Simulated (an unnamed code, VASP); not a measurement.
# AlAs: VASP beside the unnamed code

Wanted: the spread between two codes on one cell, functional and k mesh. The cell is taken from a series of VASP runs on this material, whose earlier steps may have relaxed, scaled or displaced it; both programs get it as it stands.

Main program and level: unnamed code; plane waves, with VASP 6.6.1 beside it; zone-centre phonons at LDA and relaxation of cell and atoms at HSE06.

**1. Set-up**

Symmetry: F-43m, No. 216, cubic system. The conventional cell has a = 5.638 Å, b = 5.638 Å, c = 5.638 Å, α = 90.00°, β = 90.00°, γ = 90.00°. Nearest to As lie 4 Al at 2.44 Å. Nearest to Al lie 4 As at 2.44 Å. Farther neighbours are not listed.

Coordinates:

```cif
data_structure
_symmetry_space_group_name_H-M 'F-43m'
_symmetry_Int_Tables_number 216
_cell_length_a 5.6376
_cell_length_b 5.6376
_cell_length_c 5.6376
_cell_angle_alpha 90.000
_cell_angle_beta 90.000
_cell_angle_gamma 90.000
_cell_volume 179.18
loop_
_atom_site_label
_atom_site_type_symbol
_atom_site_symmetry_multiplicity
_atom_site_Wyckoff_symbol
_atom_site_fract_x
_atom_site_fract_y
_atom_site_fract_z
_atom_site_occupancy
As1 As 4 c 0.25000 0.25000 0.25000 1
Al1 Al 4 a 0.00000 0.00000 0.00000 1
```

**2. The unnamed code: zone-centre phonons, LDA**

The unnamed code runs on its default PAW (the set named soft_2) files.

Second derivatives magnify differences that forces hide, and they need a tight electronic threshold.

input.yaml

```yaml
crystal:
  lattice:
    - [0.0, 2.8188019897, 2.8188019897]
    - [2.8188019897, 0.0, 2.8188019897]
    - [2.8188019897, 2.8188019897, 0.0]
  atoms:
    - { symbol: As, position: [0.75, 0.75, 0.75] }
    - { symbol: Al, position: [0.0, 0.0, 0.0] }
hamiltonian:
  xc: lda
  pseudopotentials: { kind: paw }
kpoints:
  mp_grid: { grid: [10, 10, 10] }
scf:
  occupations: { method: fixed }
phonons:
  method: dfpt
  qpoints: [[0, 0, 0]]
  dielectric: true
  rigid_motions: translations
```

Started as:

```
> dft run input.yaml --threads 4 --pin off --max-ram 9216MiB --backend cpu --events-out ev --progress --plain --runs-dir out
```

Numbers of over 12 decimals in the logs are rounded to 6 here.

Log:

```text
Engine: dft, aarch64-unknown-linux-gnu
Pseudopotentials: kind: paw
Pseudopotential: As, paw, valence charge 15, recommended cutoff 420 eV (normal), As.paw
Pseudopotential: Al, paw, valence charge 3, recommended cutoff 420 eV (normal), Al.paw
Functional definition: SPW92
  exchange = slater_x
  correlation = pw_c
Crystal: 2 atoms, lattice volume = 44.794 Å³
Basis set: ecut = 420 eV, 893 PW (Γ), exchange–correlation on 54×54×54 points (8 copies of the dense FFT grid, shifted against one another)
Bands: 13, of which v1, the nominal top of the filled ones, is band 9 counted from 1 (8 counted from 0)
Symmetry: 24 space group operations
k-points: 171 of 1000 (irreducible under 4 space group operations, time reversal used)
Non-local potential: As, projectors of the file, l = 0: 2, l = 1: 2, l = 2: 3, l = 3: 1
Non-local potential: Al, projectors of the file, l = 0: 2, l = 1: 2, l = 2: 1
PAW form: soft (Blöchl's): semilocal exchange-correlation on the pseudo side does not see the compensation charge
PAW frozen core: As, regenerated for the run's functional, and the local potential with it (the file was generated under x = pbe(κ = 0.804, μ = 0.219515), c = pbe(β = 0.066725))
PAW frozen core: Al, regenerated for the run's functional, and the local potential with it (the file was generated under x = pbe(κ = 0.804, μ = 0.219515), c = pbe(β = 0.066725))
PAW one-centre angular grid: As, 590 points (default); XC on 64 Gauss nodes
PAW one-centre angular grid: Al, 110 points (default); XC on 64 Gauss nodes
Initial density: superposition of atomic densities (neutral atoms: chi_scale 0, normalization atom), corrected by the library's trained network
Initial wavefunctions: pseudopotential atomic-orbital guess
Functional: x = slater, c = lda
SCF iter   1: F=—  HF=-5287.492512 eV  |F-HF|=—  |Δ(HF+E_count)|=         —  Δρ=4.00e-3  dr2=3.90e-3  ethr=1.77e-3  ⟨swp⟩=4.8  Hψ=11507  notcnv=0  defer=318
preconditioner: auto → none  [insulator: Δε(μ)=1.323 eV  Ē_g=9.920 eV  n_scr=14 (ndim 8)  ℏωp=15.7 eV  f_vac=0.005  ε∞_Penn≈3.5]
SCF iter   2: F=—  HF=-5287.491409 eV  |F-HF|=—  |Δ(HF+E_count)|=   1.10e-3  Δρ=2.02e-3  dr2=8.60e-4  ethr=2.16e-5  ⟨swp⟩=2.0  Hψ=4049  notcnv=0  defer=332
SCF iter   3: F=—  HF=-5287.491303 eV  |F-HF|=—  |Δ(HF+E_count)|=   1.06e-4  Δρ=2.09e-4  dr2=3.01e-5  ethr=4.78e-6  ⟨swp⟩=1.5  Hψ=2314  notcnv=0  defer=291
SCF iter   4: F=—  HF=-5287.491295 eV  |F-HF|=—  |Δ(HF+E_count)|=   7.66e-6  Δρ=2.97e-5  dr2=3.04e-7  ethr=1.67e-7  ⟨swp⟩=2.0  Hψ=2745  notcnv=0  defer=2
SCF iter   5: F=—  HF=-5287.491295 eV  |F-HF|=—  |Δ(HF+E_count)|=   3.29e-7  Δρ=9.66e-6  dr2=4.86e-8  ethr=1.69e-9  ⟨swp⟩=2.0  Hψ=3762  notcnv=0
SCF iter   6: F=—  HF=-5287.491295 eV  |F-HF|=—  |Δ(HF+E_count)|=   1.00e-7  Δρ=2.97e-6  dr2=4.75e-9  ethr=2.70e-10  ⟨swp⟩=2.0  Hψ=3762  notcnv=0
SCF iter   7: F=—  HF=-5287.491295 eV  |F-HF|=—  |Δ(HF+E_count)|=   6.08e-9  Δρ=4.87e-7  dr2=1.44e-10  ethr=2.64e-11  ⟨swp⟩=2.0  Hψ=3762  notcnv=0
SCF iter   8: F=-5287.491295 eV  HF=-5287.491295 eV  |F-HF|=9.09e-13  |Δ(HF+E_count)|=  1.62e-10  Δρ=1.11e-7  dr2=2.86e-12  ethr=1.00e-12  ⟨swp⟩=7.4  Hψ=12677  notcnv=0
SCF 1 converged in 8 iterations: F = -5287.491295 eV  dr2 = 2.86e-12
  greatest PAW one-centre occupation: 0.999 electrons in one spin orbital (limit 2), on the As atom at site 0 (counted from 0), in its partial waves of l = 2
NSCF: frozen V_eff on 2 k-points
DFPT response loops at Γ: preconditioner auto → none (the input reference at scf.mixing.eps_inf says where Resta's filter doesn't serve); β = 0.50; Broyden in place of MSR1
── the response to a field inside a basis, on 10×10×10 k-points: an SCF that follows is theirs, and a resumed run solves both again ──
Bands: 10, of which v1, the nominal top of the filled ones, is band 9 counted from 1 (8 counted from 0)
k-points: 110 of 1000 (irreducible under 6 space group operations, time reversal used)
Initial density: handed on by an earlier stage of this run
Initial wavefunctions: pseudopotential atomic-orbital guess (no wavefunctions were taken with the density)
Eigensolver: Dense (110 Hₖ)
SCF iter   1: F=—  HF=-5287.489850 eV  |F-HF|=—  |Δ(HF+E_count)|=         —  Δρ=6.58e-5  dr2=9.34e-7  ethr=1.00e-1
preconditioner: auto → none  [insulator: Δε(μ)=1.466 eV  Ē_g=7.694 eV  n_scr=14 (ndim 8)  ℏωp=15.7 eV  f_vac=0.001  ε∞_Penn≈5.2]
SCF iter   2: F=—  HF=-5287.489849 eV  |F-HF|=—  |Δ(HF+E_count)|=   1.17e-6  Δρ=4.11e-5  dr2=4.24e-7  ethr=5.19e-9
SCF iter   3: F=-5287.489849 eV  HF=-5287.489849 eV  |F-HF|=3.42e-8  |Δ(HF+E_count)|=   2.06e-8  Δρ=1.40e-5  dr2=5.51e-8  ethr=2.35e-9
SCF 1 converged in 3 iterations: F = -5287.489849 eV  dr2 = 5.51e-8
DFPT response loops at Γ: mixed as the last ones told, above
WARN: field response: ε∞ stands inside a basis, on 10×10×10 points; the force constants stand on the 10×10×10 k-mesh, whose period is 12.36 times the interband length at k = (0.0000, 0.0000, 0.0000), direct gap 1.946 eV, under 14: take them and everything formed from them as unconverged, and compare with a denser kpoints.mp_grid
SCF converged after 8 iterations
Free energy (F): -5287.491295 eV
Harris-Foulkes:  -5287.491295 eV  (|F-HF|=9.09e-13)
Internal energy: -5287.491295 eV  (E = F + TS)
E sigma→0 (E₀):  -5287.491295 eV
Fermi energy:    6.255029 eV
--- Per-component energies (eV) ---
  E_band       = -270.307967
  E_kinetic    = 127.668258
  E_local      = -2112.916715  (includes V_loc(G=0)·N_el)
  E_nonlocal   = -654.091349
  E_hartree    = 1128.077478
  E_xc         = -118.565613
  E_vxc        = -109.268794  (∫ρ·V_xc dr)
  E_paw        = -2197.466125  (= ΣΔE_a)
  E_vpaw       = 222.145700  (= ΣTr[D̂ρ^β])
  E_aug_tail   = 0.000003  (compensation charges beyond the density's cutoff)
  E_ewald      = -1462.328179
  E_core_change = 2.130947  (= ΣΔE_core)
  E_smearing   = -0.000000  (= −TS)
  E_closure    = 0.000000  (closes the sum)
  Σ components = -5287.491295   (vs F -5287.491295, Δ=0.00e0)
--- Band table (eV; the first three rows and the last of 171) ---
  k-point 0: bands = [... 5 lower, -5.7233, 6.2550, 6.2550, 6.2550, 8.2012, 10.5443, 10.5443, 10.5443]
  k-point 1: bands = [... 5 lower, -5.6240, 5.1950, 6.1469, 6.1469, 8.8651, 10.7320, 10.7368, 10.7368]
  k-point 2: bands = [... 5 lower, -5.3394, 3.5862, 5.9035, 5.9035, 8.9509, 11.0833, 11.0833, 11.8893]
  k-point 170: bands = [... 5 lower, -3.7740, 1.1390, 2.9016, 3.7918, 10.3227, 11.2188, 12.4221, 12.9673]
--- Phonons (Γ-DFPT): 2 representative perturbations + reference, on 171 of 1000 k-points (Σ response iterations 6) ---
  k mesh reduced under 4 symmetry operations, with k and −k counted as one. Each operation leaves every solved perturbation unchanged. A smaller set is not considered because the run solves the response to a homogeneous field
  ASR residual: 1.317e-4 → 0.000e0 eV/Å²; symmetrization residual: 2.559e-6 eV/Å²
  ASR residual per site (eV/Å²): 1.32e-4 2.07e-5
  Γ frequencies (cm⁻¹): 0.00 0.00 0.00 356.54 356.54 356.54
  ε∞ (high-frequency dielectric tensor):
        9.469598    -0.000000     0.000000
       -0.000000     9.469598     0.000000
        0.000000     0.000000     9.469598
  ε⁰ (static dielectric tensor: ions relaxed, cell fixed):
       11.485930    -0.000000     0.000000
       -0.000000    11.485930     0.000000
        0.000000     0.000000    11.485930
  ε⁰ − ε∞ (ionic part):
        2.016332    -0.000000     0.000000
       -0.000000     2.016332     0.000000
        0.000000     0.000000     2.016332
  softest optical mode at Γ: 356.54 cm⁻¹; the repairs (sum rule, projections) moved no ω² at Γ by more than (0.80 cm⁻¹)²
  Born effective charges Z* (e; rows j = field, columns β = displacement):
    site 0:
        -2.15148    0.00000   -0.00000
         0.00000   -2.15148   -0.00000
        -0.00000   -0.00000   -2.15148
    site 1:
         2.15148   -0.00000    0.00000
        -0.00000    2.15148    0.00000
         0.00000    0.00000    2.15148
  Z* charge neutrality: 1.027e-4 e pre-enforcement
  solved inside a basis spanned on kpoints, on 10×10×10 k-points, its susceptibility summed on 14×14×14: ε∞ is read to err by 4.1e-2, Z* by 1.6e-2 e (field_mesh: kpoints solves on kpoints); Z* is corrected for what the basis lacks
  optical modes at Γ without the LO–TO term, one row a degenerate level:
      ω (cm⁻¹)  modes    IR ((D/Å)²/amu)
        356.54      3            16.1500
  optical modes at Γ + LO–TO along q̂ = [1.0000, 0.0000, 0.0000]:
      ω (cm⁻¹)  modes    IR ((D/Å)²/amu)
        356.54      2            10.7667
        392.67      1             5.3833
  optical modes at Γ + LO–TO along q̂ = [0.0000, 1.0000, 0.0000]:
      ω (cm⁻¹)  modes    IR ((D/Å)²/amu)
        356.54      2            10.7667
        392.67      1             5.3833
  optical modes at Γ + LO–TO along q̂ = [0.0000, 0.0000, 1.0000]:
      ω (cm⁻¹)  modes    IR ((D/Å)²/amu)
        356.54      2            10.7667
        392.67      1             5.3833
--- Phonons (arbitrary-q DFPT): 1 explicit q-point ---
  q = [0, 0, 0] (of the zone-centre solve; hermiticity 5.52e-7, symmetrization 7.86e-13): -0.00 -0.00 -0.00 356.54 356.54 356.54
  sum rule: each row above includes the acoustic sum rule's correction from the zone centre's row sums; it moved no ω² by more than (0.69 cm⁻¹)²
```

Elapsed: 27 s, on 4 threads of Arm Neoverse V1, shared host; peak memory 0.64 GiB; 92 s of CPU time.

(Continued in part 2 of 3.)

[Lines on the potential files, build, host, timing and source positions are cut from VASP's logs without a mark.]

[Logs are printed without paths, hosts, clocks, repeated set-up lines and the standing remarks that a program may print on its own settings, such as how far it seeks lower states.]

[Hosts, paths, dates, database ids (printed as entryN), source tags and the programs' standing remarks are cut or masked in the printed files.]
